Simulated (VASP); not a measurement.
# SrAlGe (P-6m2) in VASP: further runs

SrAlGe is run at these levels: PBEsol; tasks: single point.

Everything below comes from runs of VASP 6.6.1. Logs are shortened: lines on timing, memory, paths and dates and some standing lists are left out, and cuts for length are marked.

## (1) The cell of the first run

Symmetry: P-6m2, No. 187, hexagonal system. Conventional cell: a = 4.209 Å, b = 4.209 Å, c = 4.681 Å, α = 90.00°, β = 90.00°, γ = 120.00°. Within 4.4 Å of Sr (site symmetry -6m2) lie 6 Al at 3.37 Å and 6 Ge at 3.37 Å and 6 Sr at 4.21 Å. Within 3.2 Å of Al (site symmetry -6m2) lie 3 Ge at 2.43 Å. Ge (site symmetry -6m2) has 3 Al at 2.43 Å within 3.2 Å.

## (2) Single point, PBEsol

Input file INCAR:

```
ALGO = Normal
EDIFF = 1E-6
ENCUT = 520
GGA = PS
ISIF = 2
ISMEAR = -1
LASPH = T
LCHARG = T
LELF = T
LREAL = F
LVHAR = T
LWAVE = F
NBANDS = 20
NELM = 100
PREC = Accurate
SIGMA = 0.15
```

Input file KPOINTS:

```
k-points
0
Gamma
  8 8 6
```

Input file POSCAR:

```
SrAlGe
1.0
    4.2088103282      0.0000000000      0.0000000000
   -2.1044056539      3.6449370540      0.0000000000
    0.0000000000      0.0000000000      4.6814635644
Sr Al Ge
1 1 1
Direct
    0.0000000000      0.0000000000      0.0000000000
    0.6666666667      0.3333333333      0.5000000000
    0.3333333333      0.6666666667      0.5000000000
```

Potentials or basis: VASP PAW PBE potentials, release 64 (Sr_sv, Al, Ge_d).

Launch:

```
> cat potpaw_PBE.64/Sr_sv/POTCAR potpaw_PBE.64/Al/POTCAR potpaw_PBE.64/Ge_d/POTCAR > POTCAR
> mpirun -np 1 vasp_std > vasp.out
```

OUTCAR:

```text
EDIFF = 1E-6
   ENCUT = 520
   GGA = PS
   ISIF = 2
   ISMEAR = -1
   LASPH = T
   LREAL = F
   NELM = 100
   PREC = Accurate

 ion  position               nearest neighbor table
   1  0.000  0.000  0.000-   2 3.37   2 3.37   3 3.37   3 3.37   2 3.37   3 3.37   2 3.37   3 3.37
                             2 3.37   2 3.37   3 3.37   3 3.37
   2  0.667  0.333  0.500-   3 2.43   3 2.43   3 2.43   1 3.37   1 3.37   1 3.37   1 3.37   1 3.37
                             1 3.37
   3  0.333  0.667  0.500-   2 2.43   2 2.43   2 2.43   1 3.37   1 3.37   1 3.37   1 3.37   1 3.37
                             1 3.37

  LATTYP: Found a hexagonal cell.
 ALAT       =     4.2088103282
 C/A-ratio  =     1.1123009115

  Lattice vectors:

 A1 = (   4.2088103282,   0.0000000000,   0.0000000000)
 A2 = (  -2.1044056539,   3.6449370540,   0.0000000000)
 A3 = (   0.0000000000,   0.0000000000,   4.6814635644)

Analysis of symmetry for initial positions (statically):
=====================================================================
 Subroutine PRICEL returns:
 Original cell was already a primitive cell.

 Routine SETGRP: Setting up the symmetry group for a
 hexagonal supercell.

 Subroutine GETGRP returns: Found 12 space group operations
 (whereof 12 operations were pure point group operations)
 out of a pool of 24 trial point group operations.

The static configuration has the point symmetry D_3h.

Analysis of symmetry for dynamics (positions and initial velocities):
=====================================================================
 Subroutine PRICEL returns:
 Original cell was already a primitive cell.

 Routine SETGRP: Setting up the symmetry group for a
 hexagonal supercell.

 Subroutine GETGRP returns: Found 12 space group operations
 (whereof 12 operations were pure point group operations)
 out of a pool of 24 trial point group operations.

The dynamic configuration has the point symmetry D_3h.

 Subroutine INISYM returns: Found 12 space group operations
 (whereof 12 operations are pure point group operations),
 and found     1 'primitive' translations

----------------------------------------------------------------------------------------

                                     Primitive cell

  volume of cell :      71.8176

  direct lattice vectors                    reciprocal lattice vectors
     4.208810328  0.000000000  0.000000000     0.237596832  0.137176612  0.000000000
    -2.104405654  3.644937054  0.000000000     0.000000000  0.274353160  0.000000000
     0.000000000  0.000000000  4.681463564     0.000000000  0.000000000  0.213608412

  length of vectors
     4.208810328  4.208810911  4.681463564     0.274353198  0.274353160  0.213608412

  position of ions in fractional coordinates (direct lattice)
     0.000000000  0.000000000  0.000000000
     0.666666667  0.333333333  0.500000000
     0.333333333  0.666666667  0.500000000

  ion indices of the primitive-cell ions
   primitive index   ion index
                 1           1
                 2           2
                 3           3

----------------------------------------------------------------------------------------

 KPOINTS: k-points

Automatic generation of k-mesh.
 Grid dimensions read from file:
 generate k-points for:    8    8    6

 Generating k-lattice:

  Cartesian coordinates                     Fractional coordinates (reciprocal lattice)
     0.029699604  0.017147077  0.000000000     0.125000000  0.000000000  0.000000000
     0.000000000  0.034294145  0.000000000     0.000000000  0.125000000  0.000000000
     0.000000000  0.000000000  0.035601402     0.000000000  0.000000000  0.166666667

  Length of vectors
     0.034294150  0.034294145  0.035601402

  Shift w.r.t. Gamma in fractional coordinates (k-lattice)
     0.000000000  0.000000000  0.000000000

 Subroutine IBZKPT returns following result:
 ===========================================

 Found     40 irreducible k-points:

 Following reciprocal coordinates:
            Coordinates               Weight
  0.000000  0.000000  0.000000      1.000000
  0.125000  0.000000  0.000000      6.000000
  0.250000  0.000000  0.000000      6.000000
  0.375000  0.000000  0.000000      6.000000
  0.500000  0.000000  0.000000      3.000000
  0.125000  0.125000  0.000000      6.000000
[... 16 lines left out ...]
  0.250000  0.000000  0.333333     12.000000
  0.375000  0.000000  0.333333     12.000000
 [... further k-points ...]
   k-points           NKPTS =     40   k-points in BZ     NKDIM =     40   number of bands    NBANDS=     20
   number of dos      NEDOS =    301   number of ions     NIONS =      3
   total plane-waves  NPLWV =  36864
   dimension x,y,z NGX =    32 NGY =   32 NGZ =   36
   dimension x,y,z NGXF=    64 NGYF=   64 NGZF=   72
   ions per type =               1   1   1
   NGX,Y,Z   is equivalent  to a cutoff of  12.64, 12.64, 12.78 a.u.
   NGXF,Y,Z  is equivalent  to a cutoff of  25.28, 25.28, 25.57 a.u.
 SYSTEM =  unknown system
   PREC   = accura    normal or accurate (medium, high low for compatibility)
   ISTART =      0    job   : 0-new  1-cont  2-samecut
   ICHARG =      2    charge: 1-file 2-atom 10-const
   ISPIN  =      1    spin polarized calculation?
   LNONCOLLINEAR =      F non collinear calculations
   LSORBIT =      F    spin-orbit coupling
   LASPH  =      T    aspherical Exc in radial PAW
   ENCUT  =  520.0 eV  38.22 Ry    6.18 a.u.   7.83  7.83  8.70*2*pi/ulx,y,z
   NELM   =    100;   NELMIN=  2; NELMDL= -5     # of ELM steps
   EDIFF  = 0.1E-05   stopping-criterion for ELM
   LREAL  =      F    real-space projection
   EDIFFG = 0.1E-04   stopping-criterion for IOM
   NSW    =      0    number of steps for IOM
   IBRION =     -1    ionic relax: 0-MD 1-quasi-New 2-CG
   NFREE  =      0    steps in history (QN), initial steepest desc. (CG)
   ISIF   =      2    stress and relaxation
   ISYM   =      2    0-nonsym 1-usesym 2-fastsym
   POTIM  = 0.5000    time-step for ionic-motion
   TEBEG  =    0.0;   TEEND  =   0.0 temperature during run
   PSTRESS=    0.0 pullay stress
   NELECT =      27.0000    total number of electrons
   NUPDOWN=      -1.0000    fix difference up-down
   EMIN   =  10.00;   EMAX   =-10.00  energy-range for DOS
   EFERMI =   0.00;   METHOD = LEGACY
   ISMEAR =    -1;   SIGMA  =   0.15  broadening in eV -4-tet -1-fermi 0-gaus
   EFERMI_NEDOS =   21; number of points for ismear=-14 and -15
   IALGO  =     38    algorithm
   IMIX   =      4    mixing-type and parameters
     AMIX     =   0.40;   BMIX     =  1.00
     AMIX_MAG =   1.60;   BMIX_MAG =  1.00
  volume/ion in A,a.u.               =      23.94       161.55
  Fermi-wavevector in a.u.,A,eV,Ry     =   1.181551  2.232807 18.994581  1.396062
  Thomas-Fermi vector in A             =   2.317822
   LORBIT       =      0    0 simple, 1 ext, 2 COOP (PROOUT), +10 PAW based schemes
   GGA     = PS    functional components
   LHFCALC =     F    Hartree Fock is set to
   AEXX    =    0.0000 exact exchange contribution
   IVDW    =     0    specifies the selected vdW correction
   LEPSILON=     F    determine dielectric tensor
   LRPA    =     F    only Hartree local field effects (RPA)
 non-spin polarized calculation
  energy-cutoff  :      520.00
  volume of cell :       71.82
 maximum number of plane-waves:      1949
 NGX is ok and might be reduce to    32
   NGX = 15   NGY = 15   NGZ = 17

 number of electron      27.0000002 magnetization

 Free energy of the ion-electron system (eV)
  ---------------------------------------------------
  ext. energy  EPLUGINS =         0.00000000
  ---------------------------------------------------
  free energy    TOTEN  =       -12.36180775 eV

  energy without entropy =      -12.27696624  energy(sigma->0) =      -12.31938700

 E-fermi :   4.7681     XC(G=0):  -9.7735

 val. band max:        4.7012797586   @ k =   0.3750   0.1250   0.1667
 cond. band min:       4.7983235502   @ k =   0.2500   0.1250   0.3333
 fundamental gap:      0.0970437916
 Fermi energy:         4.7680623198

 k-point     1 :       0.0000    0.0000    0.0000
  band No.  band energies     occupation
      1     -30.4415      2.00000
      2     -19.5057      2.00000
      3     -19.5057      2.00000
      4     -19.4724      2.00000
      5     -19.4633      2.00000
      6     -19.4633      2.00000
[... 12 lines left out ...]
     19       9.0222      0.00000
     20       9.5180      0.00000

 k-point     2 :       0.1250    0.0000    0.0000
  band No.  band energies     occupation
      1     -30.4396      2.00000
      2     -19.5057      2.00000
      3     -19.5050      2.00000
      4     -19.4719      2.00000
      5     -19.4636      2.00000
      6     -19.4633      2.00000
[... 12 lines left out ...]
     19       8.8000      0.00000
     20       9.3135      0.00000

 k-point     3 :       0.2500    0.0000    0.0000
  band No.  band energies     occupation
      1     -30.4348      2.00000
      2     -19.5060      2.00000
      3     -19.5033      2.00000
      4     -19.4708      2.00000
      5     -19.4644      2.00000
      6     -19.4635      2.00000
[... 12 lines left out ...]
     19       8.5947      0.00000
     20       9.4627      0.00000

 k-point     4 :       0.3750    0.0000    0.0000
  band No.  band energies     occupation
      1     -30.4301      2.00000
      2     -19.5063      2.00000
      3     -19.5017      2.00000
      4     -19.4697      2.00000
      5     -19.4653      2.00000
      6     -19.4637      2.00000
[... 12 lines left out ...]
     19       9.5882      0.00000
     20      10.9602      0.00000

 k-point     5 :       0.5000    0.0000    0.0000
  band No.  band energies     occupation
      1     -30.4281      2.00000
      2     -19.5064      2.00000
      3     -19.5010      2.00000
      4     -19.4692      2.00000
      5     -19.4656      2.00000
      6     -19.4638      2.00000
[... 12 lines left out ...]
     19      10.1761      0.00000
     20      10.5110      0.00000

 k-point     6 :       0.1250    0.1250    0.0000
  band No.  band energies     occupation
      1     -30.4362      2.00000
      2     -19.5058      2.00000
      3     -19.5039      2.00000
      4     -19.4711      2.00000
      5     -19.4642      2.00000
      6     -19.4635      2.00000
[... 12 lines left out ...]
     19       9.0273      0.00000
     20       9.6167      0.00000

 k-point     7 :       0.2500    0.1250    0.0000
  band No.  band energies     occupation
      1     -30.4315      2.00000
      2     -19.5058      2.00000
      3     -19.5025      2.00000
      4     -19.4700      2.00000
      5     -19.4649      2.00000
      6     -19.4637      2.00000
[... 12 lines left out ...]
     19       9.4772      0.00000
     20      10.3328      0.00000
[... 277 lines left out ...]
 k-point    20 :       0.3750    0.2500    0.1667
  band No.  band energies     occupation
      1     -30.4263      2.00000
      2     -19.5046      2.00000
      3     -19.5024      2.00000
      4     -19.4688      2.00000
      5     -19.4651      2.00000
      6     -19.4645      2.00000
[... 12 lines left out ...]
     19       9.8808      0.00000
     20      10.9182      0.00000

 k-point    21 :       0.0000    0.0000    0.3333
  band No.  band energies     occupation
      1     -30.4399      2.00000
      2     -19.5055      2.00000
      3     -19.5055      2.00000
      4     -19.4718      2.00000
      5     -19.4636      2.00000
      6     -19.4636      2.00000
[... 12 lines left out ...]
     19       7.8048      0.00000
     20       9.3789      0.00000

 k-point    22 :       0.1250    0.0000    0.3333
  band No.  band energies     occupation
      1     -30.4380      2.00000
      2     -19.5057      2.00000
      3     -19.5049      2.00000
      4     -19.4713      2.00000
      5     -19.4638      2.00000
      6     -19.4637      2.00000
[... 12 lines left out ...]
     19       8.1364      0.00000
     20      10.3136      0.00000

 k-point    23 :       0.2500    0.0000    0.3333
  band No.  band energies     occupation
      1     -30.4333      2.00000
      2     -19.5060      2.00000
      3     -19.5033      2.00000
      4     -19.4701      2.00000
      5     -19.4643      2.00000
      6     -19.4639      2.00000
[... 12 lines left out ...]
     19       9.3899      0.00000
     20      10.0353      0.00000

 k-point    24 :       0.3750    0.0000    0.3333
  band No.  band energies     occupation
      1     -30.4287      2.00000
      2     -19.5064      2.00000
      3     -19.5016      2.00000
      4     -19.4690      2.00000
      5     -19.4648      2.00000
      6     -19.4641      2.00000
[... 12 lines left out ...]
     19      10.2895      0.00000
     20      11.2556      0.00000

 [... further k-points ...]
[... 5 lines left out ...]
  --------------------------------------------------------------------------------------
  -------------------------------------------------------------------------------------
  Total        1.5001281      1.5001284      0.2907019     -0.0000002      0.0000000      0.0000000
  in kB       33.4663141     33.4663213      6.4852612     -0.0000045      0.0000000      0.0000000
  external PRESSURE =      24.4726322 kB  Pullay stress =       0.0000000 kB

 VOLUME and BASIS-vectors are now :
 -----------------------------------------------------------------------------
  energy-cutoff  :      520.00
  volume of cell :       71.82
      direct lattice vectors                 reciprocal lattice vectors
     4.208810328  0.000000000  0.000000000     0.237596832  0.137176612  0.000000000
    -2.104405654  3.644937054  0.000000000     0.000000000  0.274353160  0.000000000
     0.000000000  0.000000000  4.681463564     0.000000000  0.000000000  0.213608412

 POSITION                                       TOTAL-FORCE (eV/Angst)
 -----------------------------------------------------------------------------------
      0.00000      0.00000      0.00000         0.000000     -0.000000      0.000000
      2.10441      1.21498      2.34073        -0.000000      0.000000      0.000000
     -0.00000      2.42996      2.34073         0.000000     -0.000000      0.000000
 -----------------------------------------------------------------------------------
    total drift:                                0.000005      0.000006     -0.000000

  FREE ENERGIE OF THE ION-ELECTRON SYSTEM (eV)
  ---------------------------------------------------
  free  energy   TOTEN  =       -12.3618077495 eV

  energy  without entropy=      -12.2769662406  energy(sigma->0) =      -12.31938700
```

It took 90 s on 1 thread of AMD EPYC 7R13, shared host; peak memory 0.19 GiB.

What came out:

```yaml
Free_energy: -12.3618 eV
Pressure: 2.4 GPa
Band_gap_on_the_k_mesh: zero (an odd number of electrons rules out a gap without spin polarisation)
```

Levels at points of the mesh, in eV from the Fermi level:
```csv
k point,band 10,band 11,band 12,band 13,band 14,band 15,band 16,band 17
"(0.00, 0.00, 0.00)",-10.56,-1.75,-1.36,-1.36,-0.59,0.71,2.76,2.76
"(0.50, 0.00, 0.00)",-8.90,-6.24,-2.23,-1.55,-0.65,1.61,2.78,3.16
"(0.00, 0.00, 0.50)",-9.96,-4.37,-0.98,-0.98,1.14,1.45,1.45,2.60
"(0.50, 0.00, 0.50)",-8.97,-5.74,-2.63,-1.98,-1.23,0.90,3.79,5.34
```

Caveat: the PAW data sets were made with another functional, which shifts forces and pressure a little.

## (3) Single point, PBEsol

This run uses another cell than the first one, of 24.45 Å³/atom.

Input file INCAR:

```
SYSTEM = SrAlGe
PREC     = Accurate       ! precision mode
ENCUT    = 520            ! plane-wave cutoff, eV
EDIFF    = 1E-6           ! SCF threshold, eV
ISMEAR   = -1             ! smearing method
SIGMA    = 0.15           ! smearing width, eV
LREAL    = .FALSE.        ! projectors in reciprocal space
LASPH    = .TRUE.         ! aspherical terms in the spheres
NELM     = 60             ! most SCF steps
ALGO     = Normal         ! electronic algorithm
ISIF     = 2              ! what is computed and relaxed
LWAVE    = .FALSE.        ! write WAVECAR
LCHARG   = .TRUE.         ! write CHGCAR
GGA      = PS             ! functional
LELF     = .TRUE.         ! ELF
LVHAR    = .TRUE.       
NBANDS   = 20             ! bands
```

Input file KPOINTS:

```
regular mesh
0
G
  8 8 6
  0 0 0
```

Input file POSCAR:

```
SrAlGe
1.0
    4.2384508142      0.0000000000      0.0000000000
   -2.1192259003      3.6706064705      0.0000000000
    0.0000000000      0.0000000000      4.7144327040
Sr Al Ge
1 1 1
Direct
    0.0000000000      0.0000000000      0.0000000000
    0.6666666667      0.3333333333      0.5000000000
    0.3333333333      0.6666666667      0.5000000000
```

Potentials or basis: VASP PAW PBE potentials, release 64 (Sr_sv, Al, Ge_d).

Launch:

```
> cat potpaw_PBE.64/Sr_sv/POTCAR potpaw_PBE.64/Al/POTCAR potpaw_PBE.64/Ge_d/POTCAR > POTCAR
> mpirun -np 1 vasp_std > vasp.out
```

It took 96 s on 1 thread of AMD EPYC 7R13, shared host; peak memory 0.2 GiB.

The run converged. Its results:

| Property | Result |
| --- | --- |
| Free energy | -12.3789 eV |
| Pressure | 1.2 GPa |
| Band gap on the k mesh | zero (an odd number of electrons rules out a gap without spin polarisation) |

Stress tensor (GPa, compression positive):
```
 1.84  0.00  0.00
 0.00  1.84  0.00
 0.00  0.00 -0.15
```

Levels at points of the mesh, in eV from the Fermi level:
```csv
k point,band 9,band 10,band 11,band 12,band 13,band 14,band 15,band 16,band 17,band 18
"(0.00, 0.00, 0.00)",-17.26,-10.48,-1.76,-1.36,-1.36,-0.63,0.62,2.71,2.71,4.20
"(0.50, 0.00, 0.00)",-17.30,-8.87,-6.20,-2.22,-1.52,-0.64,1.56,2.69,3.13,3.47
"(0.00, 0.00, 0.50)",-17.25,-9.92,-4.33,-0.99,-0.99,0.97,1.43,1.43,2.58,2.58
"(0.50, 0.00, 0.50)",-17.29,-8.93,-5.72,-2.60,-1.97,-1.23,0.84,3.73,5.23,5.32
```

Caveat: the PAW data sets were made with another functional, which shifts forces and pressure a little.

The gap in the log of VASP goes by the Fermi energy; the results here count the filled bands.